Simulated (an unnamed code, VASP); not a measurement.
# Cross-check of Al35Ga12NiN48 (Ni_Al) between VASP and the unnamed code

Wanted: the spread between two codes on one cell, functional and k mesh. The cell is taken from a series of runs on this material, whose earlier steps may have relaxed, scaled, displaced or heated it; both programs get it as it stands.

Calculated with the unnamed code; plane waves, with VASP 6.6.1 beside it; PBEsol.

### Step 1. Starting point

The cell holds 96 atoms: 35 Al, 12 Ga, 48 N and 1 Ni. Cell: a = 10.087 Å, b = 9.390 Å, c = 10.836 Å, α = 90.0°, β = 90.0°, γ = 90.0°. It derives from Al3GaN4 (Al3GaN4 (Pm)). Nearest the centre at fractional (0.500, 0.500, 0.417): Ni96 at 0.07 Å, N58 at 1.96 Å, N88 at 1.97 Å, N80 at 1.98 Å, N85 at 2.06 Å, Ga44 at 3.08 Å, Ga46 at 3.08 Å, Al10 at 3.09 Å. The cell carries charge −1.

### Step 2. The unnamed code: single point, PBEsol

The unnamed code runs on its default PAW (the set named soft_2) files.

A single point takes one fixed geometry, so differences don't come from the geometry; what else differs is listed under the comparison.

input.yaml

```yaml
crystal:
  checkpoint: "../qm1_M2.relax.run"
  host: checkpoint
total_charge: -1
basis:
  ecutwfc: 420
  xc_grid: 2
hamiltonian:
  xc: pbesol
kpoints:
  mp_grid: { grid: [2, 2, 2], shift: [0.5, 0.5, 0.5] }
magnetization:
  spin_polarized: true
  initial_magnetization: 2
  spin_locking: { lock_magnetization: hard }
scf:
  occupations: { method: fermi_dirac, width: 0.01 }
  max_iter: 80
output:
  forces: true
  eigenvalues: true
  charged_corrections:
    epsilon: [4.99, 4.79, 4.8]
    static_epsilon: [9.98, 8.63, 8.67]
    defect_position: [0.50046, 0.5, 0.417403]
  eigenstates: { localisation: true }
  populations: true
  efg: {}
  band_densities: [{ bands: [v1, v1] }, { bands: [c1, c1] }]
  write_density: true
  write_potential: true
  volumetric_format: npy
  elf: true
checkpoint:
  read: "../qm1_M2.relax.run"
  write: "../qm1_M2.point.run"
  compress: false
  write_wavefunctions: false
  write_every: 100000
```

Started as:

```
$ dft run input.yaml --threads 4 --pin off --max-ram 14131MiB --backend cpu --events-out ev --progress --plain --runs-dir out
```

Numbers of over 12 decimals in the logs are rounded to 6 here.

What it wrote:

```text
crystal.checkpoint: the structure is that of <dir>, a `relax` run, at its step 6: its result, under pbesol at a charge of -1 e; 96 atoms read, 1 with a starting moment; crystal.structure_sha256 for this input is
Engine: dft, x86_64-unknown-linux-gnu
Pseudopotentials: kind: paw
Pseudopotential: Al, paw, valence charge 3, recommended cutoff 420 eV (normal), Al.paw
Pseudopotential: Ga, paw, valence charge 13, recommended cutoff 420 eV (normal), Ga.paw
Pseudopotential: N, paw, valence charge 5, recommended cutoff 420 eV (normal), N.paw
Pseudopotential: Ni, paw, valence charge 18, recommended cutoff 420 eV (normal), Ni.paw
Functional definition: PBEsol
  exchange = pbesol_x
  correlation = pbesol_c
Crystal: 96 atoms, lattice volume = 1026.364 Å³
Basis set: ecut = 420 eV, 20007 PW (Γ), exchange–correlation on 144×128×150 points (8 copies of the dense FFT grid, shifted against one another)
Bands: 357, of which v1, the nominal top of the filled ones, is band 260 counted from 1 (259 counted from 0)
Symmetry: 1 space group operations
Space group: P1 (ITA 1), of the structure as read, at distance tolerance 1.0e-4 Å
Magnetic group: BNS 1.1 (UNI 1), of the structure as read, at distance tolerance 1.0e-4 Å
k-points: 4 of 8 (time reversal used)
Non-local potential: Al, projectors of the file, l = 0: 2, l = 1: 2, l = 2: 1
Non-local potential: Ga, projectors of the file, l = 0: 2, l = 1: 2, l = 2: 3, l = 3: 1
Non-local potential: N, projectors of the file, l = 0: 2, l = 1: 2, l = 2: 1
Non-local potential: Ni, projectors of the file, l = 0: 3, l = 1: 2, l = 2: 3, l = 3: 1
PAW form: soft (Blöchl's): semilocal exchange-correlation on the pseudo side does not see the compensation charge
PAW frozen core: Al, regenerated for the run's functional, and the local potential with it (the file was generated under x = pbe(κ = 0.804, μ = 0.219515), c = pbe(β = 0.066725))
PAW frozen core: Ga, regenerated for the run's functional, and the local potential with it (the file was generated under x = pbe(κ = 0.804, μ = 0.219515), c = pbe(β = 0.066725))
PAW frozen core: N, regenerated for the run's functional, and the local potential with it (the file was generated under x = pbe(κ = 0.804, μ = 0.219515), c = pbe(β = 0.066725))
PAW frozen core: Ni, regenerated for the run's functional, and the local potential with it (the file was generated under x = pbe(κ = 0.804, μ = 0.219515), c = pbe(β = 0.066725))
PAW one-centre angular grid: Al, 110 points (default); XC on 64 Gauss nodes
PAW one-centre angular grid: Ga, 590 points (default); XC on 64 Gauss nodes
PAW one-centre angular grid: N, 110 points (default); XC on 64 Gauss nodes
PAW one-centre angular grid: Ni, 590 points (default); XC on 64 Gauss nodes
Initial density: read from a saved state, or passed on in memory by an earlier SCF of this step, an earlier step, the calling program or the single point that the run made first
Stability of the state it starts from, as read at its close in the collinear treatment: not read negative (Ritz values of 1 − χ₀K, real part plus size of imaginary part, from 0.18 to 0.32, by its mixing steps under no symmetry); read among states of the locked total moment alone; its run was given moments
Starting moments: Σ|m| = 2 μB on 1 of 96 sites; this step starts from the density that it was given
Initial wavefunctions: pseudopotential atomic-orbital guess — the wavefunctions supplied were not used: k-point sampling differs
Functional: x = pbesol(κ = 0.804, μ = 0.123457), c = pbesol(β = 0.046)
iter 1 solved again at ethr=6.23e-8 eV; its pass at ethr=3.10e-3 eV (dr2=3.24e-4 eV) is discarded
SCF iter   1: F=—  HF=-87354.017893 eV  |F-HF|=—  |Δ(HF+E_count)|=         —  Δρ=8.77e-5 (↑5.98e-5 ↓8.77e-5)  dr2=5.99e-5  dr2_m=1.18e-5  M=2.000 μB ∫|m|=2.105 μB  β_m=0.30  ethr=6.23e-8  ⟨swp⟩=8.0  Hψ=21058  notcnv=0
preconditioner: auto → Resta (q_TF=auto, 2.436 Å⁻¹)  ε∞=4.3  [insulator: Δε(μ)=0.321 eV  Ē_g=14.468 eV  σ=0.010 eV  W_gap=1.00  n_scr=260 (ndim 8)  ℏωp=26.2 eV  f_vac=0.000  D(μ)=0.00/eV (n_scr^D=0)  ε∞_Penn≈4.3]
spin=Collinear: Resta preconditioning applied to the charge; magnetization (m = ρ↑ − ρ↓) channel mixes plain (no charge-response kernel on spin).
SCF iter   2: F=—  HF=-87354.018045 eV  |F-HF|=—  |Δ(HF+E_count)|=   1.52e-4  Δρ=5.90e-5 (↑4.22e-5 ↓5.90e-5)  dr2=2.79e-5  dr2_m=5.53e-6  M=2.000 μB ∫|m|=2.105 μB  β_m=0.59  ethr=1.15e-8  ⟨swp⟩=2.0  Hψ=2876  notcnv=0
SCF iter   3: F=—  HF=-87354.018042 eV  |F-HF|=—  |Δ(HF+E_count)|=   3.05e-6  Δρ=4.01e-5 (↑1.80e-5 ↓4.01e-5)  dr2=2.35e-5  dr2_m=1.59e-6  M=2.000 μB ∫|m|=2.105 μB  β_m=0.47  ethr=5.37e-9  ⟨swp⟩=2.0  Hψ=4936  notcnv=0
[...]
k-point 3 ↓: bands = [... 256 lower, 8.8282, 8.9139, 9.7090, 10.0299, 10.2045, 12.0174, 12.6284, 12.6446, ... 93 higher]
--- Löwdin populations: 96 sites ---
  site symbol       q [e]    m [muB]
     0     Al      1.9207    -0.0002
     1     Al      1.9209     0.0002
     2     Al      1.9288    -0.0000
     3     Ga     12.2877    -0.0002
     4      N      5.9408     0.0003
     5      N      6.0084     0.0001
     6      N      5.8736    -0.0007
     7      N      5.9407     0.0001
     8     Al      1.9217     0.0004
     9     Al      1.9191    -0.0000
    10     Al      1.9282     0.0000
    11     Ga     12.2881     0.0000
    12      N      5.9399     0.0000
    13      N      6.0081     0.0008
    14      N      5.8725     0.0000
    15      N      5.9394     0.0001
    16     Al      1.9208    -0.0000
    17     Al      1.9186     0.0008
    18     Al      1.9297     0.0002
    19     Ga     12.2973    -0.0005
    20      N      5.9452     0.0073
    21      N      6.0082     0.0005
    22      N      5.8442     0.1693
    23      N      5.9428    -0.0007
[...]
88     Al      1.9221     0.0002
    89     Al      1.9197     0.0001
    90     Al      1.9516     0.0006
    91     Ga     12.2856    -0.0001
    92      N      5.9441     0.0011
    93      N      6.0102     0.0000
    94      N      5.8724     0.0001
    95      N      5.9409     0.0028
  spilling = 0.005580 (of n_electrons = 520.000000)
--- Band densities, each state counted as filled ---
  window                                       electrons  max residual (eV)  cut levels
  bands: [v1, v1]                    1.000000 + 1.000000             2.6e-4           0
  bands: [c1, c1]                    1.000000 + 1.000000             2.9e-4           0
```

Wall time 2 min (4 threads of Intel Xeon 6975P-C (Granite Rapids), shared host); peak memory 7 GiB.

### Step 3. VASP: single point, PBEsol

The same cell, functional, mesh and smearing now go to VASP, with its own data sets.

Lines of VASP's logs that name or quote its potential files are left out.

INCAR

```
SYSTEM = Al35Ga12NiN48
PREC = Accurate
ENCUT = 520
EDIFF = 1E-06
NELM = 200
ISMEAR = -1
SIGMA = 0.01
LREAL = Auto
ALGO = Normal
GGA = PS
NELECT = 512
NBANDS = 328
ISPIN = 2
MAGMOM = -0 0 0 0 0 0 0 0 0 0 -0 0 -0 0 0 0 0 0 -0 0 -0 0 0 -0 0 -0 0 -0 0 -0 0 -0 0 0 0 -0 0 0 -0 0 -0 -0 0 0 0 0 0 0 0 -0 0 0 0 0 0 0.01 0 0.09 -0 0 0.01 -0 -0 0.01 0 -0 -0 0 0 0 -0 0.01 0 0 -0 0 -0 0 0 0.08 0 0.01 0 0 0.05 0 0 0.08 0 0 0 0 -0 0 0 1.31
LASPH = .TRUE.
LMAXMIX = 4
LORBIT = 11
LWAVE = .FALSE.
LCHARG = .FALSE.
ISIF = 2
ISYM = 0
NUPDOWN = 2
GGA_COMPAT = .FALSE.
KPAR = 4
```

POSCAR

```
Al35Ga12NiN48
1.0
   10.0869203595      0.0000000000      0.0002527838
    0.0000000000      9.3901567821      0.0000000000
   -0.0064481587      0.0000000000     10.8360190400
Al Ga N Ni
35 12 48 1
Direct
    0.2496396312      0.1663878948      0.0837409686
    0.0000260706      0.1669665342      0.4170258778
[... 1 atom line left out ...]
    0.2500780856      0.1671018126      0.5832259022
[... 2 atom lines left out ...]
    0.2498409806      0.4999477583      0.0835790244
[... 2 atom lines left out ...]
    0.2514358743      0.5000881089      0.5829527768
[... 5 atom lines left out ...]
    0.2500897065      0.8330292235      0.5832648449
[... 3 atom lines left out ...]
    0.5001311766      0.1687193719      0.4169051087
[... 1 atom line left out ...]
    0.7496087565      0.1671417351      0.5834068465
[... 2 atom lines left out ...]
    0.7494855193      0.4999926313      0.0834957881
    0.4999914552      0.3338107893      0.1655430107
    0.7491857447      0.5002309927      0.5847174902
[... 1 atom line left out ...]
    0.5003566161      0.3340403636      0.6668761369
[... 1 atom line left out ...]
    0.5001725542      0.8310543627      0.4172079396
    0.5001083895      0.6657877910      0.1660581144
    0.7496682137      0.8331155946      0.5834576867
[... 1 atom line left out ...]
    0.5003217903      0.6665429268      0.6670143586
[... 2 atom lines left out ...]
    0.2508765295      0.3345318286      0.3328465469
[... 1 atom line left out ...]
    0.2509632642      0.6652884768      0.3329918461
[... 3 atom lines left out ...]
    0.7472970789      0.3340445315      0.3329723954
[... 1 atom line left out ...]
    0.7474723250      0.6659201443      0.3331958752
[... 3 atom lines left out ...]
    0.3119087151      0.1666651098      0.4199475150
[... 7 atom lines left out ...]
    0.3061116932      0.4998883512      0.4196106020
    0.3107008269      0.3330034886      0.1619117903
[... 1 atom line left out ...]
    0.0611254751      0.5001033108      0.5844018361
[... 1 atom line left out ...]
    0.3109663753      0.3329432427      0.6637783633
[... 2 atom lines left out ...]
    0.3119249838      0.8333768888      0.4200020787
    0.3108045034      0.6668151116      0.1620624597
[... 3 atom lines left out ...]
    0.3109118290      0.6672498714      0.6638411937
    0.5546951257      0.9998402287      0.3343008687
    0.5604258450      0.1655298138      0.0826249066
    0.8126065726      0.1667061811      0.4202172286
[... 2 atom lines left out ...]
    0.5608354565      0.1670321387      0.5839029751
[... 2 atom lines left out ...]
    0.5569632580      0.3268777076      0.3274231713
    0.5609199897      0.4999498481      0.0822690998
    0.8130266546      0.4999809031      0.4206890718
    0.8119178819      0.3335014710      0.1623193631
    0.5547592766      0.3316547264      0.8350540408
    0.5648457346      0.5005629971      0.5978071549
[... 1 atom line left out ...]
    0.8124644083      0.3325757651      0.6635682852
    0.5571232606      0.6725991806      0.3282609904
    0.5604112219      0.8341885768      0.0830312230
    0.8127508359      0.8334578481      0.4203003164
    0.8119088804      0.6664592215      0.1624378248
    0.5547483120      0.6686834257      0.8352253640
    0.5609328216      0.8334337641      0.5840580762
[... 1 atom line left out ...]
    0.8126043151      0.6677528699      0.6636143119
    0.5036068278      0.4993911206      0.4232951761
```

KPOINTS

```
Points of the shifted mesh
8
Reciprocal
 0.2500000000  0.2500000000  0.2500000000 1
 0.2500000000  0.2500000000  0.7500000000 1
 0.2500000000  0.7500000000  0.2500000000 1
 0.2500000000  0.7500000000  0.7500000000 1
 0.7500000000  0.2500000000  0.2500000000 1
 0.7500000000  0.2500000000  0.7500000000 1
 0.7500000000  0.7500000000  0.2500000000 1
 0.7500000000  0.7500000000  0.7500000000 1
```

PAW data sets: Al, Ga_d, N and Ni (PBE family, release 64).

Started as:

```
$ mpirun -np 8 vasp_std
```

What it wrote:

```text
[banner, memory and clock lines left out]
running    8 mpi-ranks, on    1 nodes
[...]
|                                                                             |
|           W    W    AA    RRRRR   N    N  II  N    N   GGGG   !!!           |
|           W    W   A  A   R    R  NN   N  II  NN   N  G    G  !!!           |
|           W    W  A    A  R    R  N N  N  II  N N  N  G       !!!           |
|           W WW W  AAAAAA  RRRRR   N  N N  II  N  N N  G  GGG   !            |
|           WW  WW  A    A  R   R   N   NN  II  N   NN  G    G                |
|           W    W  A    A  R    R  N    N  II  N    N   GGGG   !!!           |
|                                                                             |
|     For optimal performance we recommend to set                             |
|       NCORE = 2 up to number-of-cores-per-socket                            |
|     NCORE specifies how many cores store one orbital (NPAR=cpu/NCORE).      |
|     This setting can greatly improve the performance of VASP for DFT.       |
[...]
DAV:   5    -0.818598829956E+03   -0.14125E+02   -0.14011E+02 16416   0.261E+01BRMIX: very serious problems
 the old and the new charge density differ
 old charge density:   511.00000 new  512.00001
BRMIX: very serious problems
 the old and the new charge density differ
 old charge density:   511.00000 new  512.00001
BRMIX: very serious problems
 the old and the new charge density differ
 old charge density:   511.00000 new  512.00001
BRMIX: very serious problems
 the old and the new charge density differ
 old charge density:   511.00000 new  512.00001
    0.645E+01
DAV:   6    -0.745949883384E+03    0.72649E+02   -0.64554E+02 18592   0.794E+01    0.103E+02
DAV:   7    -0.724079049643E+03    0.21871E+02   -0.18157E+02 12360   0.278E+01    0.340E+01
DAV:   8    -0.710950127068E+03    0.13129E+02   -0.60423E+01 14320   0.456E+01    0.215E+01
DAV:   9    -0.710101113403E+03    0.84901E+00   -0.13346E+01 16096   0.127E+01    0.113E+01
[...]
DAV:  21    -0.710181978815E+03   -0.48733E-05   -0.10918E-04 14080   0.356E-02    0.439E-02
DAV:  22    -0.710181983045E+03   -0.42301E-05   -0.38406E-05 14624   0.208E-02    0.424E-02
DAV:  23    -0.710181983515E+03   -0.46970E-06   -0.54916E-06  9504   0.838E-03
   1 F= -.71018198E+03 E0= -.71018198E+03  d E =-.657209E-07  mag=     2.0000
```

From OUTCAR (step 3):

```text
  FREE ENERGIE OF THE ION-ELECTRON SYSTEM (eV)
  ---------------------------------------------------
  free  energy   TOTEN  =      -710.1819835149 eV

  energy  without entropy=     -710.1819834492  energy(sigma->0) =     -710.18198348

 magnetization (x)
# of ion       s       p       d       tot
------------------------------------------
    1       -0.000  -0.000   0.000  -0.000
    2        0.000   0.000   0.000   0.000
    3        0.000  -0.000   0.000  -0.000
    4        0.000   0.000   0.000   0.000
    5        0.000   0.000   0.000   0.000
    6        0.000   0.000   0.000   0.000
    7        0.000   0.000   0.000   0.000
    8        0.000   0.000   0.000   0.001
    9        0.000   0.000   0.000   0.000
   10       -0.000   0.001   0.000   0.000
   11       -0.000  -0.000   0.000  -0.000
   12        0.000   0.000   0.000   0.000
   13       -0.000  -0.000   0.000  -0.000
[...]
--------------------------------------------------
tot          0.035   0.390   1.328   1.753
```

The run ends at a pressure of 1.99 GPa, with forces up to 0.032 eV/Å.

### Step 4. Differences

Known differences besides the potentials themselves: VASP starts from the moments at which the unnamed code ended; the cutoff is 420 eV in the unnamed code and 520 eV in VASP (PREC = Accurate, projectors in real space); the unnamed code makes its cores anew for this functional, VASP keeps those of its PBE data sets; site moments are counted in spheres of each program's own size. Total energies have different zeros and are not compared.

Both answers:

| quantity | unnamed code | VASP | difference |
| --- | --- | --- | --- |
| total moment, fixed by the input (μB) | 2.00 | 2.00 | 0.00 |
| moment on Ni96 (μB) | 1.31 | 1.38 | -0.07 |
| moment on N58 (μB) | 0.10 | 0.09 | 0.00 |
| moment on N88 (μB) | 0.08 | 0.08 | 0.00 |
| moment on N80 (μB) | 0.08 | 0.08 | 0.00 |

The largest component of a force difference here is 25 meV/Å. VASP's last cycles still show a density residual of 4e-03, so its state may not be settled. The cell carries a charge of -1 e against a uniform background, so its pressure also hangs on how the neutralising background is counted, and in a defect's cell a gap may be the spacing between its levels.

### Step 5. Results

| Property | Result |
| --- | --- |
| difference in moment on Ni96 (single point, PBEsol) | -0.066 μB |

What this shows: The difference in moment on Ni96 is -0.066 μB (single point, PBEsol). The data sets hold unlike numbers of valence electrons (520 in the unnamed code and 512 in VASP), so part of the differences may come from the potentials. Such differences can come from data sets, numerical settings and the points named under the comparisons, not from the functional's error against experiment.

[Lines on the potential files, build, host, timing and source positions are cut from VASP's logs without a mark.]

[Logs are printed without paths, hosts, clocks, repeated set-up lines and the standing remarks that a program may print on its own settings, such as how far it seeks lower states.]

[Hosts, paths, dates, database ids (printed as entryN), source tags and the programs' standing remarks are cut or masked in the printed files.]

[VASP runs that did not converge can be left out without a line of their own.]
